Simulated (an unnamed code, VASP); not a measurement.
# Cross-check of SiC (Moissanite 3C) between VASP and the unnamed code, part 2 of 2

Wanted: the spread between two codes on one cell, functional and k mesh. The cell is taken from a series of runs on this material, whose earlier steps may have relaxed, scaled, displaced or heated it; both programs get it as it stands.

VASP 6.6.1 and the unnamed code.

So far. Step 3 (VASP: single point, LDA, pair 1): The run ends at a pressure of 0.14 GPa. Step 5 (VASP: single point, RPBE): The run ends at a pressure of 10.79 GPa.

## 6. The unnamed code: single point, RPBE

Level of this step: the unnamed code beside VASP: Kohn-Sham DFT, plane waves, RPBE (unnamed code).

The same cell, functional, mesh and smearing now go to the unnamed code, which takes its cutoff from its data sets.

The cell is taken from a series of runs on this material, whose earlier steps may have relaxed, scaled, displaced or heated it; both programs get it as it stands.

input.yaml

```yaml
crystal:
  lattice:
    - [0.0, 2.1644841104, 2.1644841104]
    - [2.1644841104, 0.0, 2.1644841104]
    - [2.1644841104, 2.1644841104, 0.0]
  atoms:
    - { symbol: Si, position: [0.0, 0.0, 0.0] }
    - { symbol: C, position: [0.75, 0.75, 0.75] }
kpoints:
  mp_grid: { grid: [10, 10, 10] }
hamiltonian:
  xc: rpbe
scf:
  occupations: { method: gaussian, width: 0.01 }
  n_extra_bands: 8
output:
  eigenvalues: true
  eigenstates:
    kpoints:
      - [0.0, -0.5, -0.5]
      - [0.0, -0.497244093, -0.497244093]
      - [0.002755907, -0.5, -0.497244093]
      - [0.002755907, -0.497244093, -0.5]
      - [0.00194872, -0.49805128, -0.496102559]
      - [-0.00194872, -0.49805128, -0.5]
      - [0.00194872, -0.496102559, -0.49805128]
      - [-0.00194872, -0.5, -0.49805128]
      - [0.003897441, -0.49805128, -0.49805128]
      - [0.0, -0.50194872, -0.49805128]
      - [0.003182247, -0.496817753, -0.496817753]
      - [0.0, -0.5, -0.496817753]
      - [0.0, -0.496817753, -0.5]
      - [0.003182247, -0.5, -0.5]
      - [0.0, -0.502755907, -0.502755907]
      - [-0.002755907, -0.5, -0.502755907]
      - [-0.002755907, -0.502755907, -0.5]
      - [-0.00194872, -0.50194872, -0.503897441]
      - [0.00194872, -0.50194872, -0.5]
      - [-0.00194872, -0.503897441, -0.50194872]
      - [0.00194872, -0.5, -0.50194872]
      - [-0.003897441, -0.50194872, -0.50194872]
      - [0.0, -0.49805128, -0.50194872]
      - [-0.003182247, -0.503182247, -0.503182247]
      - [0.0, -0.5, -0.503182247]
      - [0.0, -0.503182247, -0.5]
      - [-0.003182247, -0.5, -0.5]
      - [0.0, -0.48966535, -0.48966535]
      - [0.01033465, -0.5, -0.48966535]
      - [0.01033465, -0.48966535, -0.5]
      - [0.007307701, -0.492692299, -0.485384597]
      - [-0.007307701, -0.492692299, -0.5]
      - [0.007307701, -0.485384597, -0.492692299]
      - [-0.007307701, -0.5, -0.492692299]
      - [0.014615403, -0.492692299, -0.492692299]
      - [0.0, -0.507307701, -0.492692299]
      - [0.011933426, -0.488066574, -0.488066574]
      - [0.0, -0.5, -0.488066574]
      - [0.0, -0.488066574, -0.5]
      - [0.011933426, -0.5, -0.5]
      - [0.0, -0.51033465, -0.51033465]
      - [-0.01033465, -0.5, -0.51033465]
      - [-0.01033465, -0.51033465, -0.5]
      - [-0.007307701, -0.507307701, -0.514615403]
      - [0.007307701, -0.507307701, -0.5]
      - [-0.007307701, -0.514615403, -0.507307701]
      - [0.007307701, -0.5, -0.507307701]
      - [-0.014615403, -0.507307701, -0.507307701]
      - [0.0, -0.492692299, -0.507307701]
      - [-0.011933426, -0.511933426, -0.511933426]
      - [0.0, -0.5, -0.511933426]
      - [0.0, -0.511933426, -0.5]
      - [-0.011933426, -0.5, -0.5]
      - [0.0, 0.0, 0.0]
      - [0.0, 0.002755907, 0.002755907]
      - [0.002755907, 0.0, 0.002755907]
      - [0.002755907, 0.002755907, 0.0]
      - [0.00194872, 0.00194872, 0.003897441]
      - [-0.00194872, 0.00194872, 0.0]
      - [0.00194872, 0.003897441, 0.00194872]
      - [-0.00194872, 0.0, 0.00194872]
      - [0.003897441, 0.00194872, 0.00194872]
      - [0.0, -0.00194872, 0.00194872]
      - [0.003182247, 0.003182247, 0.003182247]
      - [0.0, 0.0, 0.003182247]
      - [0.0, 0.003182247, 0.0]
      - [0.003182247, 0.0, 0.0]
      - [0.0, -0.002755907, -0.002755907]
      - [-0.002755907, 0.0, -0.002755907]
      - [-0.002755907, -0.002755907, 0.0]
      - [-0.00194872, -0.00194872, -0.003897441]
      - [0.00194872, -0.00194872, 0.0]
      - [-0.00194872, -0.003897441, -0.00194872]
      - [0.00194872, 0.0, -0.00194872]
      - [-0.003897441, -0.00194872, -0.00194872]
      - [0.0, 0.00194872, -0.00194872]
      - [-0.003182247, -0.003182247, -0.003182247]
      - [0.0, 0.0, -0.003182247]
      - [0.0, -0.003182247, 0.0]
      - [-0.003182247, 0.0, 0.0]
      - [0.0, 0.01033465, 0.01033465]
      - [0.01033465, 0.0, 0.01033465]
      - [0.01033465, 0.01033465, 0.0]
      - [0.007307701, 0.007307701, 0.014615403]
      - [-0.007307701, 0.007307701, 0.0]
      - [0.007307701, 0.014615403, 0.007307701]
      - [-0.007307701, 0.0, 0.007307701]
      - [0.014615403, 0.007307701, 0.007307701]
      - [0.0, -0.007307701, 0.007307701]
      - [0.011933426, 0.011933426, 0.011933426]
      - [0.0, 0.0, 0.011933426]
      - [0.0, 0.011933426, 0.0]
      - [0.011933426, 0.0, 0.0]
      - [0.0, -0.01033465, -0.01033465]
      - [-0.01033465, 0.0, -0.01033465]
      - [-0.01033465, -0.01033465, 0.0]
      - [-0.007307701, -0.007307701, -0.014615403]
      - [0.007307701, -0.007307701, 0.0]
      - [-0.007307701, -0.014615403, -0.007307701]
      - [0.007307701, 0.0, -0.007307701]
      - [-0.014615403, -0.007307701, -0.007307701]
      - [0.0, 0.007307701, -0.007307701]
      - [-0.011933426, -0.011933426, -0.011933426]
      - [0.0, 0.0, -0.011933426]
      - [0.0, -0.011933426, 0.0]
      - [-0.011933426, 0.0, 0.0]
checkpoint:
  read: start.run
  write: ck
  compress: false
  write_wavefunctions: false
  write_every: 100000
```

Launch:

```console
dft run input.yaml --threads 2 --pin off --max-ram 5120MiB --backend cpu --events-out ev --progress --plain --runs-dir out
```

Numbers of over 12 decimals in the logs are rounded to 6 here.

The log of the run:

```text
Warning: checkpoint.read: basis.xc_grid differs: saved 2, current 1 (points along each axis for each point of the dense box; where the key is left out runs that use forces, runs that use the stress, dielectric runs by a finite field, finite-displacement phonons, runs of phonons.displacement_patterns under a GGA or a meta-GGA, phonons by method: dfpt, dielectric runs by the response, runs on support functions, runs on [...]
[...]
Fermi energy:    10.511362 eV
[...]
--- Band table (eV; the first three rows and the last of 47) ---
  k-point 0: bands = [-5.7569, 9.8362, 9.8362, 9.8362, 16.2877, 17.3290, 17.3290, 17.3290, ... 4 higher]
  k-point 1: bands = [-5.5586, 8.8215, 9.7025, 9.7025, 16.5375, 17.5756, 17.5756, 17.6265, ... 4 higher]
  k-point 2: bands = [-4.9725, 6.6792, 9.3944, 9.3944, 16.2465, 17.9279, 17.9279, 18.8455, ... 4 higher]
  k-point 46: bands = [-0.4628, 2.6802, 4.9643, 5.1914, 14.5678, 18.0885, 20.0665, 21.2900, ... 4 higher]
[key lines of the parts left out:]
SCF converged after 2 iterations
Free energy (F): -891.447186 eV
```

Run time: 1.4 s. Hardware: 2 threads of Arm Neoverse V2, shared host; peak memory 0.25 GiB.

## 7. Differences

What differs besides the data sets and the points named for the pairs above, as far as they apply: the unnamed code makes its cores anew for this functional, VASP keeps those of its PBE data sets. Total energies have different zeros and are not compared.

Compared:

| quantity | unnamed code | VASP | difference |
| --- | --- | --- | --- |
| gap on the k mesh (eV) | 1.350 | 1.344 | +0.006 |

A gap on the mesh is an upper bound, since the band edges may lie between its points.

## 8. The unnamed code: single point, LDA, pair 3

With cell and atoms fixed, the geometry can't cause a difference; cores, projectors, grids and the points listed under the comparison can.

The cell is taken from a series of runs on this material, whose earlier steps may have relaxed, scaled, displaced or heated it; both programs get it as it stands.

input.yaml, the sections that differ from step 6:

```yaml
kpoints:
  mp_grid: { grid: [10, 10, 10] }
  band_path:
    path:
      - [[0.0, 0.0, 0.0], [-0.5, -0.5, 0.0], [-0.375, -0.375, 0.25]]
      - [[-0.375, 0.0, 0.375], [0.0, 0.0, 0.0], [0.0, 0.0, 0.5], [-0.5, -0.25, 0.25], [-0.5, -0.5, 0.0]]
    npoints: 8
hamiltonian:
  xc: lda
output:
  eigenvalues: true
  boltztrap: { nscf_kmesh: [24, 24, 24] }
# crystal, scf, checkpoint: as in step 6
```

The log of the run:

```text
[...]
Crystal: 2 atoms, lattice volume = 20.281 Å³
Basis set: ecut = 420 eV, 411 PW (Γ)
Bands: 12, of which v1, the nominal top of the filled ones, is band 4 counted from 1 (3 counted from 0)
Symmetry: 24 space group operations
[...]
k-points: 47 of 1000 (time reversal used)
[...]
Fermi energy:    10.147404 eV
[...]
--- Band table (eV; the first three rows and the last of 47) ---
  k-point 0: bands = [-5.9791, 9.4972, 9.4972, 9.4972, 16.0003, 16.8350, 16.8350, 16.8350, ... 4 higher]
  k-point 1: bands = [-5.7800, 8.4967, 9.3627, 9.3627, 16.1820, 17.0800, 17.0800, 17.1614, ... 4 higher]
  k-point 2: bands = [-5.1906, 6.3676, 9.0531, 9.0531, 15.8286, 17.4354, 17.4354, 18.3757, ... 4 higher]
  k-point 46: bands = [-0.5546, 2.3117, 4.5932, 4.8298, 14.1470, 17.5580, 19.6034, 20.7246, ... 4 higher]
[key lines of the parts left out:]
SCF converged after 2 iterations
Free energy (F): -852.200550 eV
```

It took 3.6 s on 2 threads of Arm Neoverse V2, shared host; peak memory 0.28 GiB.

## 9. VASP: single point, LDA, pair 3

The same cell, functional (in two slightly different forms), mesh and smearing now go to VASP, with its own data sets.

INCAR

```
SYSTEM = SiC
PREC = Accurate
ENCUT = 520
EDIFF = 1E-06
NELM = 120
ISMEAR = 0
SIGMA = 0.01
LREAL = .FALSE.
ALGO = Normal
GGA = PW92
NBANDS = 10
LORBIT = 11
LWAVE = .FALSE.
LCHARG = .FALSE.
ISIF = 2
LASPH = .TRUE.
GGA_COMPAT = .FALSE.
EFERMI = MIDGAP
```

POSCAR

```
SiC
1.0
    0.0000000000      2.1644841104      2.1644841104
    2.1644841104      0.0000000000      2.1644841104
    2.1644841104      2.1644841104      0.0000000000
Si C
1 1
Direct
    0.0000000000      0.0000000000      0.0000000000
    0.7500000000      0.7500000000      0.7500000000
```

KPOINTS

```
Automatic mesh
0
Gamma
10 10 10
0 0 0
```

Potentials, in the order of the species: Si and C (LDA family, release 64).

Launch:

```console
mpirun -np 1 vasp_std
```

The log of the run:

```text
[banner, memory and clock lines left out]
running    1 mpi-ranks, on    1 nodes
[...]
[... a notice as in an earlier step ...]

 LDA part: xc-table for (Slater(with rela. corr.)+PW92), standard interpolation
 POSCAR, INCAR and KPOINTS ok, starting setup
[...]
entering main loop
       N       E                     dE             d eps       ncg     rms          rms(c)
[... 11 cycles as in an earlier step ...]
   1 F= -.16653143E+02 E0= -.16653143E+02  d E =0.000000E+00
```

Hardware: 1 MPI rank of AMD EPYC 7R43 (Zen 3), shared host.

OUTCAR, selected parts (step 9):

```text
[... 6 parts as in an earlier step ...]

[... 1 further part left out ...]
[key lines of the parts left out:]
E-fermi :   8.9373
```

The run ends at a pressure of 0.14 GPa.

## 10. Side by side

Both answers:

| quantity | unnamed code | VASP | difference |
| --- | --- | --- | --- |
| gap on the k mesh (eV) | 1.300 | 1.292 | +0.008 |

A gap on the mesh is an upper bound, since the band edges may lie between its points.

## 11. Outcome

- difference in gap on the k mesh (single point, LDA, pair 1): 0.0080 eV
- difference in gap on the k mesh (single point, RPBE): 0.0062 eV
- difference in gap on the k mesh (single point, LDA, pair 3): 0.0080 eV

In words: The difference in gap on the k mesh is 0.0080 eV (single point, LDA, pair 1), within the 0.08 eV picked in this series as the mark of a large difference. Pairs 1 and 3 hold one cell, so they aren't independent. 3 further pairs of this series are not shown here. How closely two codes agree says nothing of how well the functional describes the real material.

[Lines on the potential files, build, host, timing and source positions are cut from VASP's logs without a mark.]

[Logs are printed without paths, hosts, clocks, repeated set-up lines and the standing remarks that a program may print on its own settings, such as how far it seeks lower states.]

[Hosts, paths, dates, database ids (printed as entryN), source tags and the programs' standing remarks are cut or masked in the printed files.]

[VASP runs that did not converge can be left out without a line of their own.]
